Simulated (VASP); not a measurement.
# BeNi (Pm-3m) in VASP: notebook

BeNi is run at these levels: LDA, PBEsol; tasks: single point.

All numbers are computed with VASP 6.6.1; they aren't measurements. Logs are shortened: lines on timing, memory, paths and dates and some standing lists are left out, and cuts for length are marked.

## Step 1: The cell of the first run

The structure is cubic, space group Pm-3m (No. 221). Conventional cell: a = 2.587 Å, b = 2.587 Å, c = 2.587 Å, α = 90.00°, β = 90.00°, γ = 90.00°. Within 3.0 Å of Be (site symmetry m-3m) lie 8 Ni at 2.24 Å and 6 Be at 2.59 Å. Ni (site symmetry m-3m) has 8 Be at 2.24 Å and 6 Ni at 2.59 Å within 3.0 Å.

## Step 2: Single point, LDA, collinear spin, ferromagnetic start

File INCAR:

```
ALGO     = Normal         # electronic algorithm
EDIFF    = 1E-6           # SCF threshold, eV
ENCUT    = 600            # plane-wave cutoff, eV
GGA_COMPAT= False        
ISIF     = 2              # what is computed and relaxed
ISMEAR   = -1             # smearing method
ISPIN    = 2              # spin polarisation
LASPH    = True           # aspherical terms in the spheres
LCHARG   = False          # write CHGCAR
LMAXMIX  = 4              # l up to which the mixer works
LORBIT   = 11             # projections on sites
LREAL    = False          # projectors in reciprocal space
LWAVE    = False          # write WAVECAR
MAGMOM   = 0 1            # initial moments
NBANDS   = 17             # bands
NELM     = 200            # most SCF steps
PREC     = Accurate       # precision mode
SIGMA    = 0.1            # smearing width, eV
```

File KPOINTS:

```
k-points
0
Gamma
  11 11 11
```

File POSCAR:

```
BeNi
1.0
    2.5870000000      0.0000000000      0.0000000000
    0.0000000000      2.5870000000      0.0000000000
    0.0000000000      0.0000000000      2.5870000000
Be Ni
1 1
Direct
    0.0000000000      0.0000000000      0.0000000000
    0.5000000000      0.5000000000      0.5000000000
```

Potentials or basis: VASP PAW LDA potentials, release 64 (Be, Ni).

On the command line:

```
> cat potpaw_LDA.64/Be/POTCAR potpaw_LDA.64/Ni/POTCAR > POTCAR
> mpirun -np 1 vasp_std > vasp.out
```

OUTCAR:

```text
EDIFF = 1E-6
   ENCUT = 600
   ISIF = 2
   ISMEAR = -1
   ISPIN = 2
   LASPH = True
   LORBIT = 11
   LREAL = False
   NELM = 200
   PREC = Accurate

 ion  position               nearest neighbor table
   1  0.000  0.000  0.000-   2 2.24   2 2.24   2 2.24   2 2.24   2 2.24   2 2.24   2 2.24   2 2.24

   2  0.500  0.500  0.500-   1 2.24   1 2.24   1 2.24   1 2.24   1 2.24   1 2.24   1 2.24   1 2.24

  LATTYP: Found a simple cubic cell.
 ALAT       =     2.5870000000

  Lattice vectors:

 A1 = (   2.5870000000,   0.0000000000,   0.0000000000)
 A2 = (   0.0000000000,   2.5870000000,   0.0000000000)
 A3 = (   0.0000000000,   0.0000000000,   2.5870000000)

Analysis of symmetry for initial positions (statically):
=====================================================================
 Subroutine PRICEL returns:
 Original cell was already a primitive cell.

 Routine SETGRP: Setting up the symmetry group for a
 simple cubic supercell.

 Subroutine GETGRP returns: Found 48 space group operations
 (whereof 48 operations were pure point group operations)
 out of a pool of 48 trial point group operations.

The static configuration has the point symmetry O_h .

Analysis of symmetry for dynamics (positions and initial velocities):
=====================================================================
 Subroutine PRICEL returns:
 Original cell was already a primitive cell.

 Routine SETGRP: Setting up the symmetry group for a
 simple cubic supercell.

 Subroutine GETGRP returns: Found 48 space group operations
 (whereof 48 operations were pure point group operations)
 out of a pool of 48 trial point group operations.

The dynamic configuration has the point symmetry O_h .

Analysis of structural, dynamic, and magnetic symmetry:
=====================================================================
 Subroutine PRICEL returns:
 Original cell was already a primitive cell.

 Routine SETGRP: Setting up the symmetry group for a
 simple cubic supercell.

 Subroutine GETGRP returns: Found 48 space group operations
 (whereof 48 operations were pure point group operations)
 out of a pool of 48 trial point group operations.

The overall configuration has the point symmetry O_h .

 Subroutine INISYM returns: Found 48 space group operations
 (whereof 48 operations are pure point group operations),
 and found     1 'primitive' translations

----------------------------------------------------------------------------------------

                                     Primitive cell

  volume of cell :      17.3137

  direct lattice vectors                    reciprocal lattice vectors
     2.587000000  0.000000000  0.000000000     0.386548125  0.000000000  0.000000000
     0.000000000  2.587000000  0.000000000     0.000000000  0.386548125  0.000000000
     0.000000000  0.000000000  2.587000000     0.000000000  0.000000000  0.386548125

  length of vectors
     2.587000000  2.587000000  2.587000000     0.386548125  0.386548125  0.386548125

  position of ions in fractional coordinates (direct lattice)
     0.000000000  0.000000000  0.000000000
     0.500000000  0.500000000  0.500000000

  ion indices of the primitive-cell ions
   primitive index   ion index
                 1           1
                 2           2

----------------------------------------------------------------------------------------

 KPOINTS: k-points

Automatic generation of k-mesh.
 Grid dimensions read from file:
 generate k-points for:   11   11   11

 Generating k-lattice:

  Cartesian coordinates                     Fractional coordinates (reciprocal lattice)
     0.035140739  0.000000000  0.000000000     0.090909091  0.000000000  0.000000000
     0.000000000  0.035140739  0.000000000     0.000000000  0.090909091  0.000000000
     0.000000000  0.000000000  0.035140739     0.000000000  0.000000000  0.090909091

  Length of vectors
     0.035140739  0.035140739  0.035140739

  Shift w.r.t. Gamma in fractional coordinates (k-lattice)
     0.000000000  0.000000000  0.000000000

 Subroutine IBZKPT returns following result:
 ===========================================

 Found     56 irreducible k-points:

 Following reciprocal coordinates:
            Coordinates               Weight
  0.000000  0.000000  0.000000      1.000000
  0.090909  0.000000  0.000000      6.000000
  0.181818  0.000000  0.000000      6.000000
  0.272727  0.000000  0.000000      6.000000
  0.363636  0.000000  0.000000      6.000000
  0.454545  0.000000  0.000000      6.000000
[... 16 lines left out ...]
  0.181818  0.090909  0.090909     24.000000
  0.272727  0.090909  0.090909     24.000000
 [... further k-points ...]
   k-points           NKPTS =     56   k-points in BZ     NKDIM =     56   number of bands    NBANDS=     17
   number of dos      NEDOS =    301   number of ions     NIONS =      2
   total plane-waves  NPLWV =  13824
   dimension x,y,z NGX =    24 NGY =   24 NGZ =   24
   dimension x,y,z NGXF=    48 NGYF=   48 NGZF=   48
   ions per type =               1   1
   NGX,Y,Z   is equivalent  to a cutoff of  15.42, 15.42, 15.42 a.u.
   NGXF,Y,Z  is equivalent  to a cutoff of  30.85, 30.85, 30.85 a.u.
 SYSTEM =  unknown system
   PREC   = accura    normal or accurate (medium, high low for compatibility)
   ISTART =      0    job   : 0-new  1-cont  2-samecut
   ICHARG =      2    charge: 1-file 2-atom 10-const
   ISPIN  =      2    spin polarized calculation?
   LNONCOLLINEAR =      F non collinear calculations
   LSORBIT =      F    spin-orbit coupling
   LASPH  =      T    aspherical Exc in radial PAW
   ENCUT  =  600.0 eV  44.10 Ry    6.64 a.u.   5.17  5.17  5.17*2*pi/ulx,y,z
   NELM   =    200;   NELMIN=  2; NELMDL= -5     # of ELM steps
   EDIFF  = 0.1E-05   stopping-criterion for ELM
   LREAL  =      F    real-space projection
   EDIFFG = 0.1E-04   stopping-criterion for IOM
   NSW    =      0    number of steps for IOM
   IBRION =     -1    ionic relax: 0-MD 1-quasi-New 2-CG
   NFREE  =      0    steps in history (QN), initial steepest desc. (CG)
   ISIF   =      2    stress and relaxation
   ISYM   =      2    0-nonsym 1-usesym 2-fastsym
   POTIM  = 0.5000    time-step for ionic-motion
   TEBEG  =    0.0;   TEEND  =   0.0 temperature during run
   PSTRESS=    0.0 pullay stress
   NELECT =      12.0000    total number of electrons
   NUPDOWN=      -1.0000    fix difference up-down
   EMIN   =  10.00;   EMAX   =-10.00  energy-range for DOS
   EFERMI =   0.00;   METHOD = LEGACY
   ISMEAR =    -1;   SIGMA  =   0.10  broadening in eV -4-tet -1-fermi 0-gaus
   EFERMI_NEDOS =   21; number of points for ismear=-14 and -15
   IALGO  =     38    algorithm
   IMIX   =      4    mixing-type and parameters
     AMIX     =   0.40;   BMIX     =  1.00
     AMIX_MAG =   1.60;   BMIX_MAG =  1.00
  volume/ion in A,a.u.               =       8.66        58.42
  Fermi-wavevector in a.u.,A,eV,Ry     =   1.448790  2.737816 28.558532  2.098993
  Thomas-Fermi vector in A             =   2.566591
   LORBIT       =     11    0 simple, 1 ext, 2 COOP (PROOUT), +10 PAW based schemes
   GGA     = CA    functional components
   LHFCALC =     F    Hartree Fock is set to
   AEXX    =    0.0000 exact exchange contribution
   IVDW    =     0    specifies the selected vdW correction
   LEPSILON=     F    determine dielectric tensor
   LRPA    =     F    only Hartree local field effects (RPA)
 spin polarized calculation
  energy-cutoff  :      600.00
  volume of cell :       17.31
 maximum number of plane-waves:       588
 NGX is ok and might be reduce to    24
   NGX = 11   NGY = 11   NGZ = 11

 number of electron      12.0000004 magnetization      -0.0014364

 number of electron      12.0000004 magnetization       0.0001110

 Free energy of the ion-electron system (eV)
  ---------------------------------------------------
  ext. energy  EPLUGINS =         0.00000000
  ---------------------------------------------------
  free energy    TOTEN  =       -11.79649373 eV

  energy without entropy =      -11.76598875  energy(sigma->0) =      -11.78124124

 E-fermi :   8.9861     XC(G=0): -12.7386

 val. band max:        8.9385971814   @ k =   0.3636   0.3636   0.3636
 cond. band min:       8.9948807634   @ k =   0.4545   0.3636   0.0909
 fundamental gap:      0.0562835820
 Fermi energy:         8.9861199103

 spin component 1

 k-point     1 :       0.0000    0.0000    0.0000
  band No.  band energies     occupation
      1      -1.3725      1.00000
      2       5.3213      1.00000
      3       5.3213      1.00000
      4       7.6531      1.00000
      5       7.6531      1.00000
      6       7.6531      1.00000
[... 9 lines left out ...]
     16      40.1937      0.00000
     17      40.1937      0.00000

 k-point     2 :       0.0909    0.0000    0.0000
  band No.  band energies     occupation
      1      -1.2052      1.00000
      2       5.3402      1.00000
      3       5.3537      1.00000
      4       7.5538      1.00000
      5       7.5538      1.00000
      6       7.6599      1.00000
[... 9 lines left out ...]
     16      38.1357      0.00000
     17      39.6124      0.00000

 k-point     3 :       0.1818    0.0000    0.0000
  band No.  band energies     occupation
      1      -0.7143      1.00000
      2       5.3647      1.00000
      3       5.4418      1.00000
      4       7.3046      1.00000
      5       7.3046      1.00000
      6       7.6782      1.00000
[... 392 lines left out ...]
 k-point    23 :       0.1818    0.0909    0.0909
  band No.  band energies     occupation
      1      -0.3825      1.00000
      2       5.4457      1.00000
      3       5.4969      1.00000
      4       7.1882      1.00000
      5       7.2238      1.00000
      6       7.5117      1.00000
[... 9 lines left out ...]
     16      38.1153      0.00000
     17      39.2525      0.00000

 k-point    24 :       0.2727    0.0909    0.0909
  band No.  band energies     occupation
      1       0.3918      1.00000
      2       5.3690      1.00000
      3       5.6256      1.00000
      4       6.9006      1.00000
      5       6.9663      1.00000
      6       7.5481      1.00000
[... 9 lines left out ...]
     16      35.8568      0.00000
     17      39.4767      0.00000

 [... further k-points ...]

 spin component 2

 k-point     1 :       0.0000    0.0000    0.0000
  band No.  band energies     occupation
      1      -1.3725      1.00000
      2       5.3213      1.00000
      3       5.3213      1.00000
      4       7.6532      1.00000
      5       7.6532      1.00000
      6       7.6532      1.00000
[... 9 lines left out ...]
     16      40.1937      0.00000
     17      40.1937      0.00000

 k-point     2 :       0.0909    0.0000    0.0000
  band No.  band energies     occupation
      1      -1.2052      1.00000
      2       5.3403      1.00000
      3       5.3538      1.00000
      4       7.5538      1.00000
      5       7.5538      1.00000
      6       7.6600      1.00000
[... 9 lines left out ...]
     16      38.1356      0.00000
     17      39.6123      0.00000

 k-point     3 :       0.1818    0.0000    0.0000
  band No.  band energies     occupation
      1      -0.7144      1.00000
      2       5.3648      1.00000
      3       5.4419      1.00000
      4       7.3046      1.00000
      5       7.3046      1.00000
      6       7.6783      1.00000
[... 392 lines left out ...]
 k-point    23 :       0.1818    0.0909    0.0909
  band No.  band energies     occupation
      1      -0.3825      1.00000
      2       5.4458      1.00000
      3       5.4970      1.00000
      4       7.1882      1.00000
      5       7.2238      1.00000
      6       7.5117      1.00000
[... 9 lines left out ...]
     16      38.1152      0.00000
     17      39.2525      0.00000

 k-point    24 :       0.2727    0.0909    0.0909
  band No.  band energies     occupation
      1       0.3917      1.00000
      2       5.3690      1.00000
      3       5.6257      1.00000
      4       6.9006      1.00000
      5       6.9663      1.00000
      6       7.5481      1.00000
[... 9 lines left out ...]
     16      35.8568      0.00000
     17      39.4767      0.00000

 [... further k-points ...]
[... 5 lines left out ...]
  --------------------------------------------------------------------------------------
  -------------------------------------------------------------------------------------
  Total       -0.7340650     -0.7340650     -0.7340650     -0.0000000     -0.0000000      0.0000000
  in kB      -67.9290912    -67.9290912    -67.9290912     -0.0000000     -0.0000000      0.0000000
  external PRESSURE =     -67.9290912 kB  Pullay stress =       0.0000000 kB

 VOLUME and BASIS-vectors are now :
 -----------------------------------------------------------------------------
  energy-cutoff  :      600.00
  volume of cell :       17.31
      direct lattice vectors                 reciprocal lattice vectors
     2.587000000  0.000000000  0.000000000     0.386548125  0.000000000  0.000000000
     0.000000000  2.587000000  0.000000000     0.000000000  0.386548125  0.000000000
     0.000000000  0.000000000  2.587000000     0.000000000  0.000000000  0.386548125

 POSITION                                       TOTAL-FORCE (eV/Angst)
 -----------------------------------------------------------------------------------
      0.00000      0.00000      0.00000         0.000000      0.000000      0.000000
      1.29350      1.29350      1.29350         0.000000      0.000000      0.000000
 -----------------------------------------------------------------------------------
    total drift:                                0.000000     -0.000000     -0.000000

  FREE ENERGIE OF THE ION-ELECTRON SYSTEM (eV)
  ---------------------------------------------------
  free  energy   TOTEN  =       -11.7964937262 eV

  energy  without entropy=      -11.7659887521  energy(sigma->0) =      -11.78124124

 total charge

# of ion       s       p       d       tot
------------------------------------------
    1        0.438   0.703   0.000   1.141
    2        0.523   0.620   8.443   9.586
--------------------------------------------------
tot          0.961   1.323   8.443  10.727

 magnetization (x)

# of ion       s       p       d       tot
------------------------------------------
    1       -0.000  -0.000   0.000  -0.000
    2       -0.000  -0.000   0.000   0.000
--------------------------------------------------
tot         -0.000  -0.000   0.000   0.000
```

Wall time 36 s (1 thread of Intel Xeon (Emerald Rapids), shared host); peak memory 0.15 GiB.

What came out:

```yaml
Free_energy: -11.7965 eV
Pressure: -6.8 GPa
Band_gap_on_the_k_mesh: zero (filled and empty bands overlap)
Net_moment: 0.00 μB per cell
Valence_electrons_inside_the_program's_atomic_spheres: Be 1.14; Ni 9.59
```

Caveat: the cell stands under tension; the moments typed at the start vanished in this run.

## Step 3: Single point, PBEsol, collinear spin, ferromagnetic start

File INCAR:

```
PREC = Accurate
ENCUT = 600
EDIFF = 1E-6
ISMEAR = -1
SIGMA = 0.1
LREAL = False
LASPH = True
NELM = 200
ALGO = Normal
ISIF = 2
LWAVE = False
LCHARG = False
ISPIN = 2
MAGMOM = 0 1
LORBIT = 11
LMAXMIX = 4
GGA = PS
NBANDS = 17
GGA_COMPAT = False
```

File KPOINTS:

```
regular mesh
0
Gamma
  11 11 11
```

POSCAR is that of step 2.

Potentials or basis: VASP PAW PBE potentials, release 64 (Be, Ni).

On the command line:

```
> cat potpaw_PBE.64/Be/POTCAR potpaw_PBE.64/Ni/POTCAR > POTCAR
> mpirun -np 1 vasp_std > vasp.out
```

Run time: 28 s. Hardware: 1 thread of Intel Xeon 8481C, shared host; peak memory 0.17 GiB.

Results (log left out):

```
Free energy                                           : -11.1296 eV
Pressure                                              : -0.4 GPa
Band gap on the k mesh                                : zero (filled and empty bands overlap)
Net moment                                            : 0.00 μB per cell
Valence electrons inside the program's atomic spheres : Be 1.15; Ni 9.58
```

Levels at points of the mesh, in eV from the Fermi level:
Spin up:
| k point | band 2 | band 3 | band 4 | band 5 | band 6 | band 7 | band 8 | band 9 | band 10 | band 11 |
| --- | --- | --- | --- | --- | --- | --- | --- | --- | --- | --- |
| (0.00, 0.00, 0.00) | -3.65 | -3.65 | -1.33 | -1.33 | -1.33 | 7.01 | 7.01 | 7.01 | 14.36 | 14.36 |
Spin down:
```csv
k point,band 4,band 5,band 6,band 7,band 8,band 9
"(0.00, 0.00, 0.00)",-1.33,-1.33,-1.33,7.01,7.01,7.01
```

Caveat: the moments typed at the start vanished in this run; the PAW data sets were made with another functional, which shifts forces and pressure a little.

The gap in the log of VASP goes by the Fermi energy; the results here count the filled bands.